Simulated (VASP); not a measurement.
# Ba3Na (Pm-3m) in VASP: single point with PBEsol

Aim: the single point of Ba3Na with PBEsol.

All numbers are computed with VASP 6.6.1; they aren't measurements. Logs are shortened: lines on timing, memory, paths and dates and some standing lists are left out, and cuts for length are marked.

## Step 1: The cell of the first run

Symmetry: Pm-3m, No. 221, cubic system. Conventional cell: a = 6.233 Å, b = 6.233 Å, c = 6.233 Å, α = 90.00°, β = 90.00°, γ = 90.00°. Within 5.8 Å of Na (site symmetry m-3m) lie 12 Ba at 4.41 Å. Within 5.8 Å of Ba (site symmetry 4/mmm) lie 4 Na at 4.41 Å and 8 Ba at 4.41 Å.

## Step 2: Single point, PBEsol

The input, INCAR:

```
  PREC = Accurate
  ENCUT = 500
  EDIFF = 1E-6
  ISMEAR = -1
  SIGMA = 0.05
  LREAL = False
  LASPH = True
  NELM = 120
  ALGO = Normal
  ISIF = 2
  LWAVE = False
  LCHARG = True
  GGA = PS
  LELF = True
  LVHAR = True
  NBANDS = 26
  GGA_COMPAT = False
```

The input, KPOINTS:

```
regular mesh
0
Gamma
  4 4 4
```

The input, POSCAR:

```
Ba3Na
1.0
    6.2325870000      0.0000000000      0.0000000000
    0.0000000000      6.2325870000      0.0000000000
    0.0000000000      0.0000000000      6.2325870000
Na Ba
1 3
Direct
    0.0000000000      0.0000000000      0.0000000000
    0.0000000000      0.5000000000      0.5000000000
    0.5000000000      0.0000000000      0.5000000000
    0.5000000000      0.5000000000      0.0000000000
```

Potentials or basis: VASP PAW PBE potentials, release 64 (Na_pv, Ba_sv).

Launch:

```
$ cat potpaw_PBE.64/Na_pv/POTCAR potpaw_PBE.64/Ba_sv/POTCAR > POTCAR
$ mpirun -np 1 vasp_std > vasp.out
```

OUTCAR:

```text
PREC = Accurate
   ENCUT = 500
   EDIFF = 1E-6
   ISMEAR = -1
   LREAL = False
   LASPH = True
   NELM = 120
   ISIF = 2
   GGA = PS

 ion  position               nearest neighbor table
   1  0.000  0.000  0.000-
   2  0.000  0.500  0.500-   3 4.41   4 4.41   4 4.41   3 4.41   3 4.41   4 4.41   4 4.41   3 4.41

   3  0.500  0.000  0.500-   2 4.41   4 4.41   4 4.41   2 4.41   4 4.41   4 4.41   2 4.41   2 4.41

   4  0.500  0.500  0.000-   2 4.41   3 4.41   2 4.41   3 4.41   3 4.41   3 4.41   2 4.41   2 4.41

  LATTYP: Found a simple cubic cell.
 ALAT       =     6.2325870000

  Lattice vectors:

 A1 = (   6.2325870000,   0.0000000000,   0.0000000000)
 A2 = (   0.0000000000,   6.2325870000,   0.0000000000)
 A3 = (   0.0000000000,   0.0000000000,   6.2325870000)

Analysis of symmetry for initial positions (statically):
=====================================================================
 Subroutine PRICEL returns:
 Original cell was already a primitive cell.

 Routine SETGRP: Setting up the symmetry group for a
 simple cubic supercell.

 Subroutine GETGRP returns: Found 48 space group operations
 (whereof 48 operations were pure point group operations)
 out of a pool of 48 trial point group operations.

The static configuration has the point symmetry O_h .

Analysis of symmetry for dynamics (positions and initial velocities):
=====================================================================
 Subroutine PRICEL returns:
 Original cell was already a primitive cell.

 Routine SETGRP: Setting up the symmetry group for a
 simple cubic supercell.

 Subroutine GETGRP returns: Found 48 space group operations
 (whereof 48 operations were pure point group operations)
 out of a pool of 48 trial point group operations.

The dynamic configuration has the point symmetry O_h .

 Subroutine INISYM returns: Found 48 space group operations
 (whereof 48 operations are pure point group operations),
 and found     1 'primitive' translations

----------------------------------------------------------------------------------------

                                     Primitive cell

  volume of cell :     242.1057

  direct lattice vectors                    reciprocal lattice vectors
     6.232587000  0.000000000  0.000000000     0.160447018  0.000000000  0.000000000
     0.000000000  6.232587000  0.000000000     0.000000000  0.160447018  0.000000000
     0.000000000  0.000000000  6.232587000     0.000000000  0.000000000  0.160447018

  length of vectors
     6.232587000  6.232587000  6.232587000     0.160447018  0.160447018  0.160447018

  position of ions in fractional coordinates (direct lattice)
     0.000000000  0.000000000  0.000000000
     0.000000000  0.500000000  0.500000000
     0.500000000  0.000000000  0.500000000
     0.500000000  0.500000000  0.000000000

  ion indices of the primitive-cell ions
   primitive index   ion index
                 1           1
                 2           2
                 3           3
                 4           4

----------------------------------------------------------------------------------------

 KPOINTS: regular mesh

Automatic generation of k-mesh.
 Grid dimensions read from file:
 generate k-points for:    4    4    4

 Generating k-lattice:

  Cartesian coordinates                     Fractional coordinates (reciprocal lattice)
     0.040111755  0.000000000  0.000000000     0.250000000  0.000000000  0.000000000
     0.000000000  0.040111755  0.000000000     0.000000000  0.250000000  0.000000000
     0.000000000  0.000000000  0.040111755     0.000000000  0.000000000  0.250000000

  Length of vectors
     0.040111755  0.040111755  0.040111755

  Shift w.r.t. Gamma in fractional coordinates (k-lattice)
     0.000000000  0.000000000  0.000000000

 Subroutine IBZKPT returns following result:
 ===========================================

 Found     10 irreducible k-points:

 Following reciprocal coordinates:
            Coordinates               Weight
  0.000000  0.000000  0.000000      1.000000
  0.250000  0.000000  0.000000      6.000000
  0.500000  0.000000  0.000000      3.000000
  0.250000  0.250000  0.000000     12.000000
  0.500000  0.250000  0.000000     12.000000
  0.500000  0.500000  0.000000      3.000000
  0.250000  0.250000  0.250000      8.000000
  0.500000  0.250000  0.250000     12.000000
  0.500000  0.500000  0.250000      6.000000
  0.500000  0.500000  0.500000      1.000000
   k-points           NKPTS =     10   k-points in BZ     NKDIM =     10   number of bands    NBANDS=     26
   number of dos      NEDOS =    301   number of ions     NIONS =      4
   total plane-waves  NPLWV = 110592
   dimension x,y,z NGX =    48 NGY =   48 NGZ =   48
   dimension x,y,z NGXF=    96 NGYF=   96 NGZF=   96
   ions per type =               1   3
   NGX,Y,Z   is equivalent  to a cutoff of  12.80, 12.80, 12.80 a.u.
   NGXF,Y,Z  is equivalent  to a cutoff of  25.61, 25.61, 25.61 a.u.
 SYSTEM =  unknown system
   PREC   = accura    normal or accurate (medium, high low for compatibility)
   ISTART =      0    job   : 0-new  1-cont  2-samecut
   ICHARG =      2    charge: 1-file 2-atom 10-const
   ISPIN  =      1    spin polarized calculation?
   LNONCOLLINEAR =      F non collinear calculations
   LSORBIT =      F    spin-orbit coupling
   LASPH  =      T    aspherical Exc in radial PAW
   ENCUT  =  500.0 eV  36.75 Ry    6.06 a.u.  11.36 11.36 11.36*2*pi/ulx,y,z
   NELM   =    120;   NELMIN=  2; NELMDL= -5     # of ELM steps
   EDIFF  = 0.1E-05   stopping-criterion for ELM
   LREAL  =      F    real-space projection
   EDIFFG = 0.1E-04   stopping-criterion for IOM
   NSW    =      0    number of steps for IOM
   IBRION =     -1    ionic relax: 0-MD 1-quasi-New 2-CG
   NFREE  =      0    steps in history (QN), initial steepest desc. (CG)
   ISIF   =      2    stress and relaxation
   ISYM   =      2    0-nonsym 1-usesym 2-fastsym
   POTIM  = 0.5000    time-step for ionic-motion
   TEBEG  =    0.0;   TEEND  =   0.0 temperature during run
   PSTRESS=    0.0 pullay stress
   NELECT =      37.0000    total number of electrons
   NUPDOWN=      -1.0000    fix difference up-down
   EMIN   =  10.00;   EMAX   =-10.00  energy-range for DOS
   EFERMI =   0.00;   METHOD = LEGACY
   ISMEAR =    -1;   SIGMA  =   0.05  broadening in eV -4-tet -1-fermi 0-gaus
   EFERMI_NEDOS =   21; number of points for ismear=-14 and -15
   IALGO  =     38    algorithm
   IMIX   =      4    mixing-type and parameters
     AMIX     =   0.40;   BMIX     =  1.00
     AMIX_MAG =   1.60;   BMIX_MAG =  1.00
  volume/ion in A,a.u.               =      60.53       408.45
  Fermi-wavevector in a.u.,A,eV,Ry     =   0.875267  1.654014 10.423311  0.766092
  Thomas-Fermi vector in A             =   1.994914
   LORBIT       =      0    0 simple, 1 ext, 2 COOP (PROOUT), +10 PAW based schemes
   GGA     = PS    functional components
   LHFCALC =     F    Hartree Fock is set to
   AEXX    =    0.0000 exact exchange contribution
   IVDW    =     0    specifies the selected vdW correction
   LEPSILON=     F    determine dielectric tensor
   LRPA    =     F    only Hartree local field effects (RPA)
 non-spin polarized calculation
  energy-cutoff  :      500.00
  volume of cell :      242.11
 maximum number of plane-waves:      6187
 NGX is ok and might be reduce to    48
   NGX = 23   NGY = 23   NGZ = 23

 number of electron      37.0000027 magnetization

 Free energy of the ion-electron system (eV)
  ---------------------------------------------------
  ext. energy  EPLUGINS =         0.00000000
  ---------------------------------------------------
  free energy    TOTEN  =        -7.54784184 eV

  energy without entropy =       -7.49866137  energy(sigma->0) =       -7.52325160

 E-fermi :   1.1668     XC(G=0):  -7.1235

 val. band max:        1.0965571334   @ k =   0.5000   0.2500   0.0000
 cond. band min:       1.2357476035   @ k =   0.2500   0.2500   0.0000
 fundamental gap:      0.1391904701
 Fermi energy:         1.1668209150

 k-point     1 :       0.0000    0.0000    0.0000
  band No.  band energies     occupation
      1     -27.9715      2.00000
      2     -27.9246      2.00000
      3     -27.9246      2.00000
      4     -23.1836      2.00000
      5     -23.1836      2.00000
      6     -23.1836      2.00000
[... 18 lines left out ...]
     25       2.9251      0.00000
     26       3.6656      0.00000

 k-point     2 :       0.2500    0.0000    0.0000
  band No.  band energies     occupation
      1     -27.9655      2.00000
      2     -27.9306      2.00000
      3     -27.9246      2.00000
      4     -23.1836      2.00000
      5     -23.1836      2.00000
      6     -23.1836      2.00000
[... 18 lines left out ...]
     25       2.7090      0.00000
     26       3.2992      0.00000

 k-point     3 :       0.5000    0.0000    0.0000
  band No.  band energies     occupation
      1     -27.9559      2.00000
      2     -27.9402      2.00000
      3     -27.9245      2.00000
      4     -23.1836      2.00000
      5     -23.1836      2.00000
      6     -23.1836      2.00000
[... 18 lines left out ...]
     25       2.8339      0.00000
     26       2.9514      0.00000

 k-point     4 :       0.2500    0.2500    0.0000
  band No.  band energies     occupation
      1     -27.9602      2.00000
      2     -27.9324      2.00000
      3     -27.9280      2.00000
      4     -23.1836      2.00000
      5     -23.1836      2.00000
      6     -23.1836      2.00000
[... 18 lines left out ...]
     25       2.5915      0.00000
     26       3.2616      0.00000
[... 90 lines left out ...]
      1     -27.9480      2.00000
      2     -27.9401      2.00000
      3     -27.9323      2.00000
      4     -23.1836      2.00000
      5     -23.1836      2.00000
      6     -23.1836      2.00000
[... 18 lines left out ...]
     25       2.4570      0.00000
     26       3.3504      0.00000

 k-point     9 :       0.5000    0.5000    0.2500
  band No.  band energies     occupation
      1     -27.9401      2.00000
      2     -27.9401      2.00000
      3     -27.9401      2.00000
      4     -23.1836      2.00000
      5     -23.1836      2.00000
      6     -23.1836      2.00000
[... 18 lines left out ...]
     25       2.6123      0.00000
     26       2.9376      0.00000

 k-point    10 :       0.5000    0.5000    0.5000
  band No.  band energies     occupation
      1     -27.9400      2.00000
      2     -27.9400      2.00000
      3     -27.9400      2.00000
      4     -23.1836      2.00000
      5     -23.1836      2.00000
      6     -23.1836      2.00000
[... 18 lines left out ...]
     25       2.6810      0.00000
     26       2.6810      0.00000

------------------------ aborting loop because EDIFF is reached ----------------------------------------

  FORCE on cell =-STRESS in cart. coord.  units (eV):
  Direction    XX          YY          ZZ          XY          YZ          ZX
  --------------------------------------------------------------------------------------
  -------------------------------------------------------------------------------------
  Total       -0.9782029     -0.9782029     -0.9782029      0.0000000      0.0000000     -0.0000000
  in kB       -6.4734301     -6.4734301     -6.4734301      0.0000000      0.0000000     -0.0000000
  external PRESSURE =      -6.4734301 kB  Pullay stress =       0.0000000 kB

 VOLUME and BASIS-vectors are now :
 -----------------------------------------------------------------------------
  energy-cutoff  :      500.00
  volume of cell :      242.11
      direct lattice vectors                 reciprocal lattice vectors
     6.232587000  0.000000000  0.000000000     0.160447018  0.000000000  0.000000000
     0.000000000  6.232587000  0.000000000     0.000000000  0.160447018  0.000000000
     0.000000000  0.000000000  6.232587000     0.000000000  0.000000000  0.160447018

 POSITION                                       TOTAL-FORCE (eV/Angst)
 -----------------------------------------------------------------------------------
      0.00000      0.00000      0.00000         0.000000      0.000000      0.000000
      0.00000      3.11629      3.11629         0.000000      0.000000      0.000000
      3.11629      0.00000      3.11629         0.000000      0.000000      0.000000
      3.11629      3.11629      0.00000         0.000000      0.000000      0.000000
 -----------------------------------------------------------------------------------
    total drift:                                0.000000     -0.000000     -0.000000

  FREE ENERGIE OF THE ION-ELECTRON SYSTEM (eV)
  ---------------------------------------------------
  free  energy   TOTEN  =        -7.5478418391 eV

  energy  without entropy=       -7.4986613689  energy(sigma->0) =       -7.52325160
```

Run time: 99 s. Hardware: 1 thread of Intel Xeon (Emerald Rapids), shared host; peak memory 0.33 GiB.

Results:

```yaml
Free_energy: -7.5478 eV
Pressure: -0.6 GPa
Band_gap_on_the_k_mesh: zero (an odd number of electrons rules out a gap without spin polarisation)
```

Caveat: the PAW data sets were made with another functional, which shifts forces and pressure a little; spin-orbit coupling is left out, which moves the levels of the heavy elements.

The gap in the log of VASP goes by the Fermi energy; the results here count the filled bands.